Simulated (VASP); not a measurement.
# KCdF3 (Pm-3m) in VASP: further runs

Runs on KCdF3. Level: PBEsol+D4. Tasks: single point.

Everything below comes from runs of VASP 6.6.1. Logs are shortened: lines on timing, memory, paths and dates and some standing lists are left out, and cuts for length are marked.

## Step 1: The cell of the first run

It takes space group Pm-3m (No. 221, cubic). Conventional cell: a = 4.308 Å, b = 4.308 Å, c = 4.308 Å, α = 90.00°, β = 90.00°, γ = 90.00°. K (site symmetry m-3m) has 12 F at 3.05 Å and 8 Cd at 3.73 Å within 4.0 Å. Cd (site symmetry m-3m) has 6 F at 2.15 Å within 2.9 Å. Within 2.9 Å of F (site symmetry 4/mmm) lie 2 Cd at 2.15 Å.

## Step 2: Single point, PBEsol+D4

Contents of INCAR:

```
PREC     = Accurate       # precision mode
ENCUT    = 600            # plane-wave cutoff, eV
EDIFF    = 1E-6           # SCF threshold, eV
ISMEAR   = 0              # smearing method
SIGMA    = 0.01           # smearing width, eV
LREAL    = False          # projectors in reciprocal space
LASPH    = True           # aspherical terms in the spheres
NELM     = 120            # most SCF steps
ALGO     = Normal         # electronic algorithm
ISIF     = 2              # what is computed and relaxed
LWAVE    = False          # write WAVECAR
LCHARG   = True           # write CHGCAR
GGA      = PS             # functional
IVDW     = 13             # dispersion correction
LELF     = True           # ELF
LVHAR    = True         
NBANDS   = 29             # bands
GGA_COMPAT= False
```

Contents of KPOINTS:

```
regular mesh
0
Gamma
  4 4 4
```

Contents of POSCAR:

```
KCdF3
1.0
    4.3078019736      0.0000000000      0.0000000000
    0.0000000000      4.3078019736      0.0000000000
    0.0000000000      0.0000000000      4.3078019736
K Cd F
1 1 3
Direct
    0.0000000000      0.0000000000      0.0000000000
    0.5000000000      0.5000000000      0.5000000000
    0.0000000000      0.5000000000      0.5000000000
    0.5000000000      0.0000000000      0.5000000000
    0.5000000000      0.5000000000      0.0000000000
```

Potentials or basis: VASP PAW PBE potentials, release 64 (K_sv, Cd, F).

Launch:

```sh
$ cat potpaw_PBE.64/K_sv/POTCAR potpaw_PBE.64/Cd/POTCAR potpaw_PBE.64/F/POTCAR > POTCAR
$ mpirun -np 1 vasp_std > vasp.out
```

OUTCAR:

```text
PREC = Accurate
   ENCUT = 600
   EDIFF = 1E-6
   ISMEAR = 0
   LREAL = False
   LASPH = True
   NELM = 120
   ISIF = 2
   GGA = PS
   IVDW = 13

 ion  position               nearest neighbor table
   1  0.000  0.000  0.000-   2 3.73   2 3.73   2 3.73   2 3.73   2 3.73   2 3.73   2 3.73   2 3.73

   2  0.500  0.500  0.500-   3 2.15   4 2.15   5 2.15   5 2.15   4 2.15   3 2.15   1 3.73   1 3.73
                             1 3.73   1 3.73   1 3.73   1 3.73   1 3.73   1 3.73
   3  0.000  0.500  0.500-   2 2.15   2 2.15
   4  0.500  0.000  0.500-   2 2.15   2 2.15
   5  0.500  0.500  0.000-   2 2.15   2 2.15

  LATTYP: Found a simple cubic cell.
 ALAT       =     4.3078019736

  Lattice vectors:

 A1 = (   4.3078019736,   0.0000000000,   0.0000000000)
 A2 = (   0.0000000000,   4.3078019736,   0.0000000000)
 A3 = (   0.0000000000,   0.0000000000,   4.3078019736)

Analysis of symmetry for initial positions (statically):
=====================================================================
 Subroutine PRICEL returns:
 Original cell was already a primitive cell.

 Routine SETGRP: Setting up the symmetry group for a
 simple cubic supercell.

 Subroutine GETGRP returns: Found 48 space group operations
 (whereof 48 operations were pure point group operations)
 out of a pool of 48 trial point group operations.

The static configuration has the point symmetry O_h .

Analysis of symmetry for dynamics (positions and initial velocities):
=====================================================================
 Subroutine PRICEL returns:
 Original cell was already a primitive cell.

 Routine SETGRP: Setting up the symmetry group for a
 simple cubic supercell.

 Subroutine GETGRP returns: Found 48 space group operations
 (whereof 48 operations were pure point group operations)
 out of a pool of 48 trial point group operations.

The dynamic configuration has the point symmetry O_h .

 Subroutine INISYM returns: Found 48 space group operations
 (whereof 48 operations are pure point group operations),
 and found     1 'primitive' translations

----------------------------------------------------------------------------------------

                                     Primitive cell

  volume of cell :      79.9406

  direct lattice vectors                    reciprocal lattice vectors
     4.307801974  0.000000000  0.000000000     0.232136947  0.000000000  0.000000000
     0.000000000  4.307801974  0.000000000     0.000000000  0.232136947  0.000000000
     0.000000000  0.000000000  4.307801974     0.000000000  0.000000000  0.232136947

  length of vectors
     4.307801974  4.307801974  4.307801974     0.232136947  0.232136947  0.232136947

  position of ions in fractional coordinates (direct lattice)
     0.000000000  0.000000000  0.000000000
     0.500000000  0.500000000  0.500000000
     0.000000000  0.500000000  0.500000000
     0.500000000  0.000000000  0.500000000
     0.500000000  0.500000000  0.000000000

  ion indices of the primitive-cell ions
   primitive index   ion index
                 1           1
                 2           2
                 3           3
                 4           4
                 5           5

----------------------------------------------------------------------------------------

 KPOINTS: regular mesh

Automatic generation of k-mesh.
 Grid dimensions read from file:
 generate k-points for:    4    4    4

 Generating k-lattice:

  Cartesian coordinates                     Fractional coordinates (reciprocal lattice)
     0.058034237  0.000000000  0.000000000     0.250000000  0.000000000  0.000000000
     0.000000000  0.058034237  0.000000000     0.000000000  0.250000000  0.000000000
     0.000000000  0.000000000  0.058034237     0.000000000  0.000000000  0.250000000

  Length of vectors
     0.058034237  0.058034237  0.058034237

  Shift w.r.t. Gamma in fractional coordinates (k-lattice)
     0.000000000  0.000000000  0.000000000

 Subroutine IBZKPT returns following result:
 ===========================================

 Found     10 irreducible k-points:

 Following reciprocal coordinates:
            Coordinates               Weight
  0.000000  0.000000  0.000000      1.000000
  0.250000  0.000000  0.000000      6.000000
  0.500000  0.000000  0.000000      3.000000
  0.250000  0.250000  0.000000     12.000000
  0.500000  0.250000  0.000000     12.000000
  0.500000  0.500000  0.000000      3.000000
  0.250000  0.250000  0.250000      8.000000
  0.500000  0.250000  0.250000     12.000000
  0.500000  0.500000  0.250000      6.000000
  0.500000  0.500000  0.500000      1.000000
   k-points           NKPTS =     10   k-points in BZ     NKDIM =     10   number of bands    NBANDS=     29
   number of dos      NEDOS =    301   number of ions     NIONS =      5
   total plane-waves  NPLWV =  46656
   dimension x,y,z NGX =    36 NGY =   36 NGZ =   36
   dimension x,y,z NGXF=    72 NGYF=   72 NGZF=   72
   ions per type =               1   1   3
   NGX,Y,Z   is equivalent  to a cutoff of  13.89, 13.89, 13.89 a.u.
   NGXF,Y,Z  is equivalent  to a cutoff of  27.79, 27.79, 27.79 a.u.
 SYSTEM =  unknown system
   PREC   = accura    normal or accurate (medium, high low for compatibility)
   ISTART =      0    job   : 0-new  1-cont  2-samecut
   ICHARG =      2    charge: 1-file 2-atom 10-const
   ISPIN  =      1    spin polarized calculation?
   LNONCOLLINEAR =      F non collinear calculations
   LSORBIT =      F    spin-orbit coupling
   LASPH  =      T    aspherical Exc in radial PAW
   ENCUT  =  600.0 eV  44.10 Ry    6.64 a.u.   8.60  8.60  8.60*2*pi/ulx,y,z
   NELM   =    120;   NELMIN=  2; NELMDL= -5     # of ELM steps
   EDIFF  = 0.1E-05   stopping-criterion for ELM
   LREAL  =      F    real-space projection
   EDIFFG = 0.1E-04   stopping-criterion for IOM
   NSW    =      0    number of steps for IOM
   IBRION =     -1    ionic relax: 0-MD 1-quasi-New 2-CG
   NFREE  =      0    steps in history (QN), initial steepest desc. (CG)
   ISIF   =      2    stress and relaxation
   ISYM   =      2    0-nonsym 1-usesym 2-fastsym
   POTIM  = 0.5000    time-step for ionic-motion
   TEBEG  =    0.0;   TEEND  =   0.0 temperature during run
   PSTRESS=    0.0 pullay stress
   NELECT =      42.0000    total number of electrons
   NUPDOWN=      -1.0000    fix difference up-down
   EMIN   =  10.00;   EMAX   =-10.00  energy-range for DOS
   EFERMI =   0.00;   METHOD = LEGACY
   ISMEAR =     0;   SIGMA  =   0.01  broadening in eV -4-tet -1-fermi 0-gaus
   EFERMI_NEDOS =   21; number of points for ismear=-14 and -15
   IALGO  =     38    algorithm
   IMIX   =      4    mixing-type and parameters
     AMIX     =   0.40;   BMIX     =  1.00
     AMIX_MAG =   1.60;   BMIX_MAG =  1.00
  volume/ion in A,a.u.               =      15.99       107.89
  Fermi-wavevector in a.u.,A,eV,Ry     =   1.320998  2.496324 23.742656  1.745036
  Thomas-Fermi vector in A             =   2.450784
   LORBIT       =      0    0 simple, 1 ext, 2 COOP (PROOUT), +10 PAW based schemes
   GGA     = PS    functional components
   LHFCALC =     F    Hartree Fock is set to
   AEXX    =    0.0000 exact exchange contribution
   IVDW    =    13    specifies the selected vdW correction
   LEPSILON=     F    determine dielectric tensor
   LRPA    =     F    only Hartree local field effects (RPA)
 non-spin polarized calculation
 Gauss-broadening in eV      SIGMA  =   0.01
  energy-cutoff  :      600.00
  volume of cell :       79.94
 maximum number of plane-waves:      2721
 NGX is ok and might be reduce to    36
   NGX = 17   NGY = 17   NGZ = 17

 number of electron      41.9999982 magnetization

 Free energy of the ion-electron system (eV)
  ---------------------------------------------------
  ext. energy  EPLUGINS =         0.00000000
  ---------------------------------------------------
  free energy    TOTEN  =       -20.09098295 eV

  energy without entropy =      -20.09098295  energy(sigma->0) =      -20.09098295

 E-fermi :  -0.9735     XC(G=0):  -9.4895

 val. band max:       -1.0490885221   @ k =   0.5000   0.5000   0.5000
 cond. band min:       1.8932440453   @ k =   0.0000   0.0000   0.0000
 fundamental gap:      2.9423325674
 Fermi energy:        -0.9734873241

 k-point     1 :       0.0000    0.0000    0.0000
  band No.  band energies     occupation
      1     -28.7649      2.00000
      2     -22.3732      2.00000
      3     -22.0254      2.00000
      4     -22.0254      2.00000
      5     -12.2971      2.00000
      6     -12.2971      2.00000
[... 21 lines left out ...]
     28       9.0881      0.00000
     29      11.2078      0.00000

 k-point     2 :       0.2500    0.0000    0.0000
  band No.  band energies     occupation
      1     -28.7610      2.00000
      2     -22.3235      2.00000
      3     -22.0303      2.00000
      4     -22.0235      2.00000
      5     -12.3063      2.00000
      6     -12.2882      2.00000
[... 21 lines left out ...]
     28       9.1640      0.00000
     29      11.1748      0.00000

 k-point     3 :       0.5000    0.0000    0.0000
  band No.  band energies     occupation
      1     -28.7572      2.00000
      2     -22.2736      2.00000
      3     -22.0345      2.00000
      4     -22.0218      2.00000
      5     -12.3154      2.00000
      6     -12.2793      2.00000
[... 21 lines left out ...]
     28       9.9323      0.00000
     29      10.2559      0.00000

 k-point     4 :       0.2500    0.2500    0.0000
  band No.  band energies     occupation
      1     -28.7576      2.00000
      2     -22.2693      2.00000
      3     -22.0323      2.00000
      4     -22.0254      2.00000
      5     -12.3202      2.00000
      6     -12.2979      2.00000
[... 21 lines left out ...]
     28       9.1814      0.00000
     29      10.4036      0.00000

 k-point     5 :       0.5000    0.2500    0.0000
  band No.  band energies     occupation
      1     -28.7542      2.00000
      2     -22.2129      2.00000
      3     -22.0367      2.00000
      4     -22.0261      2.00000
      5     -12.3297      2.00000
      6     -12.3118      2.00000
[... 21 lines left out ...]
     28       9.9540      0.00000
     29      10.2596      0.00000

 k-point     6 :       0.5000    0.5000    0.0000
  band No.  band energies     occupation
      1     -28.7511      2.00000
      2     -22.1424      2.00000
      3     -22.0389      2.00000
      4     -22.0389      2.00000
      5     -12.3439      2.00000
      6     -12.3439      2.00000
[... 21 lines left out ...]
     28       9.8332      0.00000
     29       9.9886      0.00000

 k-point     7 :       0.2500    0.2500    0.2500
  band No.  band energies     occupation
      1     -28.7545      2.00000
      2     -22.2138      2.00000
      3     -22.0294      2.00000
      4     -22.0294      2.00000
      5     -12.3260      2.00000
      6     -12.3260      2.00000
[... 21 lines left out ...]
     28       9.4371      0.00000
     29      11.2084      0.00000

 k-point     8 :       0.5000    0.2500    0.2500
  band No.  band energies     occupation
      1     -28.7515      2.00000
      2     -22.1546      2.00000
      3     -22.0358      2.00000
      4     -22.0265      2.00000
      5     -12.3471      2.00000
      6     -12.3319      2.00000
[... 21 lines left out ...]
     28       9.5425      0.00000
     29      10.2180      0.00000

 k-point     9 :       0.5000    0.5000    0.2500
  band No.  band energies     occupation
      1     -28.7488      2.00000
      2     -22.0873      2.00000
      3     -22.0349      2.00000
      4     -22.0349      2.00000
      5     -12.3644      2.00000
      6     -12.3644      2.00000
[... 21 lines left out ...]
     28       9.8387      0.00000
     29       9.8387      0.00000

 k-point    10 :       0.5000    0.5000    0.5000
  band No.  band energies     occupation
      1     -28.7464      2.00000
      2     -22.0309      2.00000
      3     -22.0309      2.00000
      4     -22.0309      2.00000
      5     -12.3850      2.00000
      6     -12.3850      2.00000
[... 21 lines left out ...]
     28      10.3739      0.00000
     29      10.3741      0.00000

------------------------ aborting loop because EDIFF is reached ----------------------------------------

  DFT-D4 for vdW energy calculation

  Edisp (eV):   -0.33518

  FORCE on cell =-STRESS in cart. coord.  units (eV):
  Direction    XX          YY          ZZ          XY          YZ          ZX
  --------------------------------------------------------------------------------------
  -------------------------------------------------------------------------------------
  Total       1.87581     1.87581     1.87581    -0.00000     0.00000    -0.00000
  in kB      37.59513    37.59513    37.59513    -0.00000     0.00000    -0.00000
  external pressure =       37.60 kB  Pullay stress =        0.00 kB

 VOLUME and BASIS-vectors are now :
 -----------------------------------------------------------------------------
  energy-cutoff  :      600.00
  volume of cell :       79.94
      direct lattice vectors                 reciprocal lattice vectors
     4.307801974  0.000000000  0.000000000     0.232136947  0.000000000  0.000000000
     0.000000000  4.307801974  0.000000000     0.000000000  0.232136947  0.000000000
     0.000000000  0.000000000  4.307801974     0.000000000  0.000000000  0.232136947

 POSITION                                       TOTAL-FORCE (eV/Angst)
 -----------------------------------------------------------------------------------
      0.00000      0.00000      0.00000         0.000000      0.000000      0.000000
      2.15390      2.15390      2.15390         0.000000      0.000000      0.000000
      0.00000      2.15390      2.15390         0.000000      0.000000      0.000000
      2.15390      0.00000      2.15390         0.000000      0.000000      0.000000
      2.15390      2.15390      0.00000         0.000000      0.000000      0.000000
 -----------------------------------------------------------------------------------
    total drift:                                0.000000      0.000000      0.000000

  FREE ENERGIE OF THE ION-ELECTRON SYSTEM (eV)
  ---------------------------------------------------
  free  energy   TOTEN  =       -20.4261660008 eV

  energy  without entropy=      -20.4261660008  energy(sigma->0) =      -20.42616600
```

Wall time 56 s (1 thread of Intel Xeon 8259CL, shared host); peak memory 0.21 GiB.

What came out:

```yaml
Free_energy: -20.4262 eV
Pressure: 3.8 GPa
Band_gap_on_the_k_mesh: 2.94 eV (least direct gap 5.05 eV)
Dispersion_energy_per_atom: -0.067 eV
```

Levels at points of the mesh, in eV from the valence-band top:
```csv
k point,band 18,band 19,band 20,band 21,band 22,band 23,band 24,band 25
"(0.00, 0.00, 0.00)",-2.20,-2.11,-2.11,-2.11,2.94,7.93,7.93,8.66
"(0.50, 0.00, 0.00)",-2.20,-1.92,-1.92,-1.83,5.65,6.80,8.71,9.84
"(0.50, 0.50, 0.00)",-1.98,-1.98,-1.76,0.00,7.00,8.60,8.60,8.75
"(0.50, 0.50, 0.50)",-1.74,-1.74,0.00,0.00,7.50,7.50,7.50,9.10
```

Caveat: the cell stands under pressure; the PAW data sets were made with another functional, which shifts forces and pressure a little. A k mesh can miss the band edges.

## Step 3: Single point, PBEsol+D4

This run uses another cell than the first one, of 16.49 Å³/atom.

Contents of INCAR:

```
PREC = Accurate ; ENCUT = 600
EDIFF = 1E-6 ; ISMEAR = 0
SIGMA = 0.01 ; LREAL = F
LASPH = T ; NELM = 120
ALGO = Normal ; ISIF = 2
LWAVE = F ; LCHARG = F
GGA = PS ; IVDW = 13
NBANDS = 29 ; GGA_COMPAT = F
```

Contents of KPOINTS:

```
Automatic mesh
0
Gamma
  4 4 4
```

Changes to POSCAR since step 2:

```diff
@@ -2,5 +2,5 @@
 1.0
-    4.3078019736      0.0000000000      0.0000000000
-    0.0000000000      4.3078019736      0.0000000000
-    0.0000000000      0.0000000000      4.3078019736
+    4.3526781404      0.0000000000      0.0000000000
+    0.0000000000      4.3526781404      0.0000000000
+    0.0000000000      0.0000000000      4.3526781404
 K Cd F
```

Potentials or basis: VASP PAW PBE potentials, release 64 (K_sv, Cd, F).

Launch:

```sh
$ cat potpaw_PBE.64/K_sv/POTCAR potpaw_PBE.64/Cd/POTCAR potpaw_PBE.64/F/POTCAR > POTCAR
$ mpirun -np 1 vasp_std > vasp.out
```

It took 53 s on 1 thread of Intel Xeon 8259CL, shared host; peak memory 0.21 GiB.

Results (log left out):

* Free energy: -20.4714 eV
* Pressure: 1.4 GPa
* Band gap on the k mesh: 2.94 eV (least direct gap 4.85 eV)
* Dispersion energy per atom: -0.065 eV

Levels at points of the mesh, in eV from the valence-band top:
```tsv
k point	band 17	band 18	band 19	band 20	band 21	band 22	band 23	band 24	band 25	band 26
(0.00, 0.00, 0.00)	-1.98	-1.98	-1.91	-1.91	-1.91	2.94	8.09	8.09	8.60	10.23
(0.50, 0.00, 0.00)	-1.98	-1.98	-1.78	-1.75	-1.75	5.56	6.83	8.83	9.90	9.90
(0.50, 0.50, 0.00)	-2.14	-1.80	-1.80	-1.56	0.00	6.93	8.57	8.57	8.79	10.38
(0.50, 0.50, 0.50)	-1.55	-1.55	-1.55	0.00	0.00	7.58	7.58	7.58	8.91	10.19
```

Caveat: the PAW data sets were made with another functional, which shifts forces and pressure a little. A k mesh can miss the band edges.
